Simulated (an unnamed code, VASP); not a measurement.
# Ge4P8O27 (V_O hop (2.5 A)): VASP beside the unnamed code, part 2 of 2

One calculation is typed for both programs; each brings its own data sets. How far apart do they land? The cell is taken from a series of runs on this material, whose earlier steps may have relaxed, scaled, displaced or heated it; both programs get it as it stands.

VASP 6.6.1 and the unnamed code.

So far. Step 2 (VASP: single point, HSE06): The run ends at a pressure of -6.14 GPa, with forces up to 0.73 eV/Å.

## Step 3: unnamed code: single point, HSE06

Level of this step: the unnamed code beside VASP: Kohn-Sham DFT, plane waves, HSE06 (unnamed code).

The unnamed code runs on its default PAW (the set named soft_2) files.

The same cell, functional and mesh now go to the unnamed code.

input.yaml

```yaml
crystal:
  lattice:
    - [2.89999916, 6.53141013, -0.00181959]
    - [-6.46768047, 6.52599555, -0.00755786]
    - [-0.38725119, -0.32745987, 7.77378942]
  atoms:
    - { symbol: Ge, position: [0.00970682, 0.50193177, 0.48825285] }
    - { symbol: Ge, position: [0.49695238, 0.00061428, 0.49841268] }
    - { symbol: Ge, position: [-0.00112719, -0.00700036, 0.00346594] }
    - { symbol: Ge, position: [0.49204797, 0.50056994, -0.00265772] }
    - { symbol: P, position: [0.06903741, 0.18157604, 0.31544314] }
    - { symbol: P, position: [0.55690329, 0.68890836, 0.3044688] }
    - { symbol: P, position: [0.43676954, 0.31381226, 0.68470583] }
    - { symbol: P, position: [0.93136894, 0.82120622, 0.67830601] }
    - { symbol: P, position: [0.15972528, 0.66855402, 0.25020723] }
    - { symbol: P, position: [0.67102073, 0.18921197, 0.23654372] }
    - { symbol: P, position: [0.32607174, 0.81200894, 0.76186756] }
    - { symbol: P, position: [0.83180652, 0.31522194, 0.76262651] }
    - { symbol: O, position: [0.05368536, 0.84350442, 0.19364853] }
    - { symbol: O, position: [0.58416772, 0.36264796, 0.18937551] }
    - { symbol: O, position: [0.40765864, 0.63688965, 0.80248705] }
    - { symbol: O, position: [0.93146337, 0.14288008, 0.81491432] }
    - { symbol: O, position: [0.21878454, 0.0814345, 0.45579397] }
    - { symbol: O, position: [0.73498086, 0.58794583, 0.42278065] }
    - { symbol: O, position: [0.28440515, 0.4192444, 0.54845299] }
    - { symbol: O, position: [0.77598674, 0.92300283, 0.54218691] }
    - { symbol: O, position: [0.86294576, 0.16623856, 0.36700361] }
    - { symbol: O, position: [0.13235356, 0.84665421, 0.63002933] }
    - { symbol: O, position: [0.63993222, 0.33331679, 0.63370418] }
    - { symbol: O, position: [0.46715421, 0.14091413, 0.67575354] }
    - { symbol: O, position: [0.97076061, 0.64696502, 0.66329721] }
    - { symbol: O, position: [0.04473878, 0.35488039, 0.31257123] }
    - { symbol: O, position: [0.52013973, 0.86290425, 0.31858071] }
    - { symbol: O, position: [0.47812797, 0.85588493, 0.66630878] }
    - { symbol: O, position: [0.97125845, 0.36504996, 0.65617404] }
    - { symbol: O, position: [0.36778146, 0.65530266, 0.37029529] }
    - { symbol: O, position: [0.52115503, 0.1452549, 0.33469067] }
    - { symbol: O, position: [0.40409589, 0.35982934, 0.87226956] }
    - { symbol: O, position: [0.8969916, 0.86555517, 0.8660408] }
    - { symbol: O, position: [0.10442668, 0.12151226, 0.13332257] }
    - { symbol: O, position: [0.57579024, 0.64749975, 0.11448803] }
    - { symbol: O, position: [0.25621484, 0.9079709, 0.92178076] }
    - { symbol: O, position: [0.75303869, 0.42054464, 0.91441684] }
    - { symbol: O, position: [0.23750818, 0.57175374, 0.08855283] }
    - { symbol: O, position: [0.74173162, 0.08619059, 0.08165342] }
basis:
  ecutwfc: 420
  xc_grid: 2
hamiltonian:
  xc: hse06
kpoints:
  mp_grid: { grid: [1, 1, 1] }
scf:
  occupations: { method: fixed }
  max_iter: 100
output:
  forces: true
  eigenvalues: true
checkpoint:
  write: "../q0.end.hse06.run"
  compress: false
  write_wavefunctions: false
  write_every: 100000
```

Started as:

```sh
dft run input.yaml --threads 4 --pin off --max-ram 7536MiB --backend cpu --events-out ev --progress --plain --runs-dir out
```

Numbers of over 12 decimals in the logs are rounded to 6 here.

The log of the run:

```text
exact exchange: scf.exx.singularity resolves to wigner_seitz, which cuts the screened interaction at the faces of the exchange supercell's Wigner-Seitz cell, so that each pair interacts once, at the shortest of its separations (the periodic images that this leaves out come, for a point-like exchange hole, to about 0.070 eV on a filled level). The cut falls within the interaction's reach, and what an exchange supercel [...]
Engine: dft, aarch64-unknown-linux-gnu
Pseudopotentials: kind: paw
Pseudopotential: Ge, paw, valence charge 14, recommended cutoff 420 eV (normal), Ge.paw
Pseudopotential: P, paw, valence charge 5, recommended cutoff 420 eV (normal), P.paw
Pseudopotential: O, paw, valence charge 6, recommended cutoff 420 eV (normal), O.paw
Functional definition: HSE06
  parameter a = 0.25
  parameter omega = 0.11/bohr
  exchange = pbe_x - a*pbe_x_sr(omega) + a*exact_x_sr(omega)
  correlation = pbe_c
davidson cushion auto → on  (no smearing: the cushion is to keep the highest requested band from converging to the state above it; pin scf.eigensolver.cushion to override)
Crystal: 39 atoms, lattice volume = 475.514 Å³
Basis set: ecut = 420 eV, 9261 PW (Γ), exchange–correlation on 96×128×108 points (8 copies of the dense FFT grid, shifted against one another)
Bands: 168, of which v1, the nominal top of the filled ones, is band 129 counted from 1 (128 counted from 0)
Symmetry: 1 space group operations
Space group: P1 (ITA 1), of the structure as read, at distance tolerance 7.8e-5 Å
k-points: 1
Non-local potential: Ge, projectors of the file, l = 0: 2, l = 1: 2, l = 2: 3, l = 3: 1
Non-local potential: P, projectors of the file, l = 0: 2, l = 1: 2, l = 2: 2
Non-local potential: O, projectors of the file, l = 0: 2, l = 1: 2, l = 2: 1
PAW form: soft (Blöchl's): semilocal exchange-correlation on the pseudo side does not see the compensation charge
PAW frozen core: Ge, regenerated for the run's functional, and the local potential with it (the file was generated under x = pbe(κ = 0.804, μ = 0.219515), c = pbe(β = 0.066725))
PAW frozen core: P, regenerated for the run's functional, and the local potential with it (the file was generated under x = pbe(κ = 0.804, μ = 0.219515), c = pbe(β = 0.066725))
PAW frozen core: O, regenerated for the run's functional, and the local potential with it (the file was generated under x = pbe(κ = 0.804, μ = 0.219515), c = pbe(β = 0.066725))
PAW one-centre angular grid: Ge, 590 points (default); XC on 64 Gauss nodes
PAW one-centre angular grid: P, 110 points (default); XC on 64 Gauss nodes
PAW one-centre angular grid: O, 110 points (default); XC on 96 Gauss nodes
Initial density: superposition of atomic densities (neutral atoms: chi_scale 0, normalization atom), corrected by the library's trained network
Initial wavefunctions: pseudopotential atomic-orbital guess
Functional: x = pbe(κ = 0.804, μ = 0.219515), c = pbe(β = 0.066725), warm-up for x = pbe(κ = 0.804, μ = 0.219515) + 0.25 (exact − pbe) at short range (hse, ω = 0.207870 Å⁻¹), c = pbe(β = 0.066725); HSE06 as pw.x's `hse` composes it (authors' and Libxc's form: `xc: wpbeh`)
SCF iter   1: F=—  HF=-38554.121380 eV  |F-HF|=—  |Δ(HF+E_count)|=         —  Δρ=3.63e-3  dr2=6.43e-2  ethr=1.77e-3  ⟨swp⟩=9.0  Hψ=861  notcnv=0
preconditioner: auto → none  [insulator: Δε(μ)=3.765 eV  Ē_g=19.081 eV  n_scr=120 (ndim 8)  ℏωp=27.4 eV  f_vac=0.164]
SCF iter   2: F=—  HF=-38554.124043 eV  |F-HF|=—  |Δ(HF+E_count)|=   2.66e-3  Δρ=2.36e-3  dr2=2.48e-2  ethr=2.49e-5  ⟨swp⟩=4.0  Hψ=545  notcnv=0
iter 3 solved again at ethr=9.60e-7 eV; its pass at ethr=9.61e-6 eV (dr2=2.48e-3 eV) is discarded
SCF iter   3: F=—  HF=-38554.120112 eV  |F-HF|=—  |Δ(HF+E_count)|=   3.93e-3  Δρ=1.03e-3  dr2=2.48e-3  ethr=9.60e-7  ⟨swp⟩=3.0  Hψ=796  notcnv=0
SCF iter   4: F=-38554.121161 eV  HF=-38554.121235 eV  |F-HF|=7.46e-5  |Δ(HF+E_count)|=   1.12e-3  Δρ=4.30e-4  dr2=5.16e-4  ethr=9.60e-7  ⟨swp⟩=4.0  Hψ=413  notcnv=0
SCF 1 stopped early in 4 iterations: F = -38554.121161 eV  dr2 = 5.16e-4
  greatest PAW one-centre occupation: 0.999 electrons in one spin orbital (limit 2), on the Ge atom at site 1 (counted from 0), in its partial waves of l = 2
Initial density: handed on by an earlier stage of this run
Initial wavefunctions: those handed on with the density
Functional: x = pbe(κ = 0.804, μ = 0.219515) + 0.25 (exact − pbe) at short range (hse, ω = 0.207870 Å⁻¹), c = pbe(β = 0.066725); HSE06 as pw.x's `hse` composes it (authors' and Libxc's form: `xc: wpbeh`)
Exchange kernel: α = 0.2500, screened, ω = 0.2079 Å⁻¹, Wigner–Seitz truncation, v(0) = 761.8296 eV·Å³, q-mesh 1×1×1, nearest image of the exchange supercell L = 7.15 Å, pair-density grid 32×45×40, without the augmentation charges, whose exchange is taken in its separable form (sized by the pseudopotential files, 45×60×54 at the most)
Frozen-core exchange: fock
SCF iter   1: F=—  HF=-38558.330181 eV  |F-HF|=—  |Δ(HF+E_count)|=         —  Δρ=1.00e-2  dr2=3.20e-1  ethr=2.00e-6  ⟨swp⟩=9.0  Hψ=919  notcnv=0
preconditioner: auto → none  [insulator: Δε(μ)=5.252 eV  Ē_g=22.006 eV  n_scr=120 (ndim 8)  ℏωp=27.4 eV  f_vac=0.164]
SCF iter   2: F=—  HF=-38558.210868 eV  |F-HF|=—  |Δ(HF+E_count)|=   1.19e-1  Δρ=4.94e-3  dr2=5.06e-2  ethr=2.00e-6  ⟨swp⟩=5.0  Hψ=701  notcnv=0
SCF iter   3: F=—  HF=-38558.307481 eV  |F-HF|=—  |Δ(HF+E_count)|=   9.66e-2  Δρ=2.62e-3  dr2=1.96e-2  ethr=2.00e-6  ⟨swp⟩=5.0  Hψ=594  notcnv=0
SCF iter   4: F=—  HF=-38558.301196 eV  |F-HF|=—  |Δ(HF+E_count)|=   6.28e-3  Δρ=5.95e-4  dr2=1.06e-3  ethr=2.00e-6  ⟨swp⟩=3.0  Hψ=516  notcnv=0
SCF iter   5: F=—  HF=-38558.303017 eV  |F-HF|=—  |Δ(HF+E_count)|=   1.82e-3  Δρ=4.54e-4  dr2=9.64e-4  ethr=2.99e-7  ⟨swp⟩=5.0  Hψ=517  notcnv=0
SCF iter   6: F=—  HF=-38558.302806 eV  |F-HF|=—  |Δ(HF+E_count)|=   2.10e-4  Δρ=2.06e-4  dr2=2.58e-4  ethr=2.99e-7  ⟨swp⟩=4.0  Hψ=501  notcnv=0
SCF iter   7: F=-38558.302735 eV  HF=-38558.302742 eV  |F-HF|=6.76e-6  |Δ(HF+E_count)|=   6.43e-5  Δρ=4.62e-5  dr2=1.28e-5  ethr=8.65e-8  ⟨swp⟩=3.0  Hψ=412  notcnv=0
SCF 2 stopped early in 7 iterations: F = -38558.302735 eV  dr2 = 1.28e-5
  Residual-converged pass: ⟨swp⟩=4.0  Hψ=549  notcnv=0  max |occ|·‖R‖ = 4.6e-6 eV (tolerance 6.7e-6 eV)  dr2=1.23e-5  dr2_onsite=3.78e-7  max |Δocc| = 0.0e0
hybrid outer 1: dexx = +1.182e-1 eV, tail = 2.29e-4 eV
Exchange kernel: α = 0.2500, screened, ω = 0.2079 Å⁻¹, Wigner–Seitz truncation, v(0) = 761.8296 eV·Å³, q-mesh 1×1×1, nearest image of the exchange supercell L = 7.15 Å, pair-density grid 32×45×40, without the augmentation charges, whose exchange is taken in its separable form (sized by the pseudopotential files, 45×60×54 at the most)
Frozen-core exchange: fock
SCF iter   1: F=—  HF=-38558.302137 eV  |F-HF|=—  |Δ(HF+E_count)|=         —  Δρ=5.09e-5  dr2=7.16e-6  ethr=4.43e-7  ⟨swp⟩=6.0  Hψ=421  notcnv=0
preconditioner: auto → none  [insulator: Δε(μ)=5.255 eV  Ē_g=21.968 eV  n_scr=120 (ndim 8)  ℏωp=27.4 eV  f_vac=0.169]
SCF iter   2: F=—  HF=-38558.302139 eV  |F-HF|=—  |Δ(HF+E_count)|=   2.71e-6  Δρ=2.73e-5  dr2=1.96e-6  ethr=2.53e-9  ⟨swp⟩=7.0  Hψ=581  notcnv=0
SCF iter   3: F=—  HF=-38558.302139 eV  |F-HF|=—  |Δ(HF+E_count)|=   4.40e-7  Δρ=8.74e-6  dr2=1.20e-7  ethr=6.51e-10  ⟨swp⟩=3.0  Hψ=429  notcnv=0
SCF iter   4: F=—  HF=-38558.302139 eV  |F-HF|=—  |Δ(HF+E_count)|=   3.56e-7  Δρ=5.55e-6  dr2=1.33e-7  ethr=3.67e-11  ⟨swp⟩=8.0  Hψ=602  notcnv=0
SCF iter   5: F=-38558.302139 eV  HF=-38558.302139 eV  |F-HF|=4.39e-8  |Δ(HF+E_count)|=   2.95e-8  Δρ=3.23e-6  dr2=4.70e-8  ethr=3.67e-11  ⟨swp⟩=4.0  Hψ=550  notcnv=0
SCF 3 converged in 5 iterations: F = -38558.302139 eV  dr2 = 4.70e-8
  Residual-converged pass: ⟨swp⟩=3.0  Hψ=347  notcnv=0  max |occ|·‖R‖ = 1.6e-6 eV (tolerance 2.0e-6 eV)  dr2=4.72e-8  dr2_onsite=2.92e-9  max |Δocc| = 0.0e0
hybrid outer 2: dexx = +3.062e-6 eV, tail = 1.32e-7 eV, Δε = 4.39e-3 eV (about 1.30e-4 eV left of the loop's levels), ΔF = 6.71e-3 eV/Å (tail 8.66e-4)
hybrid SCF converged: 2 outer / 12 inner (+4 warm-up), last move |dexx| = 3.06e-6 eV, tail = 1.32e-7 eV
Stability not checked: this state was not tested for a lower state beside it, because the functional holds exact exchange (a hybrid, or Hartree-Fock), whose exchange loop this test does not read (fock_operator; see scf.lower_state_search)
Free energy (F): -38558.302139 eV
Frozen-core exchange: fock
Harris-Foulkes:  -38558.302139 eV  (|F-HF|=4.39e-8)
Internal energy: -38558.302139 eV  (E = F + TS)
E sigma→0 (E₀):  -38558.302139 eV
Fermi energy:    3.105110 eV
--- Per-component energies (eV) ---
  E_band       = -2153.520134
  E_kinetic    = 5883.012137
  E_local      = -26215.592329  (includes V_loc(G=0)·N_el)
  E_nonlocal   = 3215.984173
  E_hartree    = 10589.423959
  E_xc         = -2245.550310
  E_vxc        = -2630.608542  (∫ρ·V_xc dr)
  E_exx        = -822.390686  (= α·E_x^exact, valence–valence)
  E_paw        = -16685.158775  (= ΣΔE_a)
  E_vpaw       = -1940.453100  (= ΣTr[D̂ρ^β])
  E_aug_tail   = 0.068521  (compensation charges beyond the density's cutoff)
  E_ewald      = -12275.312302
  E_core_change = -2.786528  (= ΣΔE_core)
  E_smearing   = -0.000000  (= −TS)
  E_closure    = -0.000000  (closes the sum)
  Σ components = -38558.302139   (vs F -38558.302139, Δ=0.00e0)
--- Forces (eV/Å), atoms counted from 1 ---
  atom   1  Ge     0.06456257    -0.09686114     0.08695572
  atom   2  Ge     0.00292956    -0.01261031    -0.00663985
  atom   3  Ge     0.06405445    -0.02283675     0.07583312
  atom   4  Ge    -0.08649913    -0.04306852     0.04970761
  atom   5  P      0.05566752     0.04096240    -0.03073275
  atom   6  P     -0.04383142     0.04231381    -0.02525574
  atom   7  P      0.03007331    -0.09437325     0.02000113
  atom   8  P     -0.00377890    -0.04506021    -0.01720120
  atom   9  P     -0.04795696     0.07437403    -0.16141064
  atom  10  P     -0.13245021    -0.16684300     0.01166916
  atom  11  P      0.12821201     0.15410515    -0.00978081
  atom  12  P      0.08824262     0.15747102    -0.01163307
  atom  13  O      0.39128525    -0.00310096    -0.09882679
  atom  14  O      0.45191072    -0.17485788    -0.10047613
  atom  15  O     -0.44241501     0.19489576     0.10752281
  atom  16  O     -0.47539845     0.10621524     0.03896135
  atom  17  O     -0.28740379     0.09881252    -0.47033329
  atom  18  O     -0.21797033     0.08956930    -0.30766625
  atom  19  O      0.23818935    -0.12966546     0.39960868
  atom  20  O      0.30783202    -0.08397274     0.46288041
  atom  21  O     -0.04648970     0.14781557    -0.51060964
  atom  22  O      0.10447078    -0.18726322     0.50714710
  atom  23  O      0.04435280    -0.12753079     0.49609992
  atom  24  O     -0.39096901     0.30833232    -0.20861112
[...]
atom  32  O      0.09251462     0.25751692    -0.50784717
  atom  33  O      0.09621160     0.25919314    -0.49416657
  atom  34  O     -0.17225212    -0.22387625     0.46746706
  atom  35  O     -0.01966696    -0.20644708     0.50519828
  atom  36  O      0.17713528    -0.28582795    -0.45275910
  atom  37  O      0.26533394    -0.25658024    -0.44595525
  atom  38  O     -0.16006443     0.31528441     0.33125992
  atom  39  O     -0.19799570     0.29105201     0.42904264
  max |Σ_I F_I| component: 1.08e-4 eV/Å
--- Band table (eV) ---
  k-point 0: bands = [... 125 lower, 2.0562, 2.1616, 2.4135, 3.1051, 8.3591, 8.8792, 9.4808, 10.5055, ... 35 higher]
```

Run time: 26 s. Hardware: 4 threads of Arm Neoverse V2, shared host.

In the SCF lines HF is the Harris–Foulkes energy and dr2 the Hartree energy of the density residual, in eV; the loop may stop once dr2 is under the threshold and the program's other checks hold. Hψ counts applications of the Hamiltonian.

## Step 4: Comparison

Known differences besides the potentials themselves: exact exchange at q = 0 is treated differently, which shows on coarse meshes; VASP keeps PBE cores, the unnamed code makes them for the functional; fixed occupations in the unnamed code, narrow Gaussian smearing in VASP; the cutoff is 420 eV in the unnamed code and 520 eV in VASP (PREC = Accurate, projectors in real space); VASP takes a coarser grid for exact exchange (PRECFOCK = Fast). Total energies have different zeros and are not compared.

Both answers:

| quantity | unnamed code | VASP | difference |
| --- | --- | --- | --- |
| gap on the k mesh (eV) | 5.254 | 5.302 | -0.048 |

Forces on 10 of the 39 atoms, those with the largest forces and the largest differences (eV/Å; atoms numbered as in POSCAR):

```
atom        unnamed x, y, z           VASP x, y, z
 O17  -0.287, 0.099, -0.470  -0.393, 0.090, -0.601
 O20   0.308, -0.084, 0.463   0.421, -0.074, 0.583
 O28  -0.208, -0.412, 0.120  -0.252, -0.577, 0.194
 O29  -0.159, -0.371, 0.146  -0.191, -0.530, 0.233
 O31   0.201, 0.412, -0.134   0.245, 0.577, -0.211
 O32   0.093, 0.258, -0.508   0.132, 0.274, -0.665
 O33   0.096, 0.259, -0.494   0.141, 0.280, -0.640
 O36  0.177, -0.286, -0.453  0.258, -0.323, -0.585
 O37  0.265, -0.257, -0.446  0.358, -0.295, -0.569
 O39   -0.198, 0.291, 0.429   -0.284, 0.339, 0.558
```

The forces differ by 78 meV/Å r.m.s., which is 23.9 % of the r.m.s. force of 0.327 eV/Å (both taken over all components). A gap on the mesh is an upper bound, since the band edges may lie between its points.

## Step 5: What came out

```json
{
  "r.m.s. force difference (single point, HSE06)": "24 % of the r.m.s. force",
  "difference in gap on the k mesh (single point, HSE06)": "-0.048 eV"
}
```

The r.m.s. force difference is 24 % of the r.m.s. force (single point, HSE06), beyond the 3 % picked in this series as the mark of a large difference. What causes the difference of the single point, HSE06 pair stays open here. How closely two codes agree says nothing of how well the functional describes the real material.

[Lines on the potential files, build, host, timing and source positions are cut from VASP's logs without a mark.]

[Logs are printed without paths, hosts, clocks, repeated set-up lines and the standing remarks that a program may print on its own settings, such as how far it seeks lower states.]

[Hosts, paths, dates, database ids (printed as entryN), source tags and the programs' standing remarks are cut or masked in the printed files.]

[VASP runs that did not converge can be left out without a line of their own.]
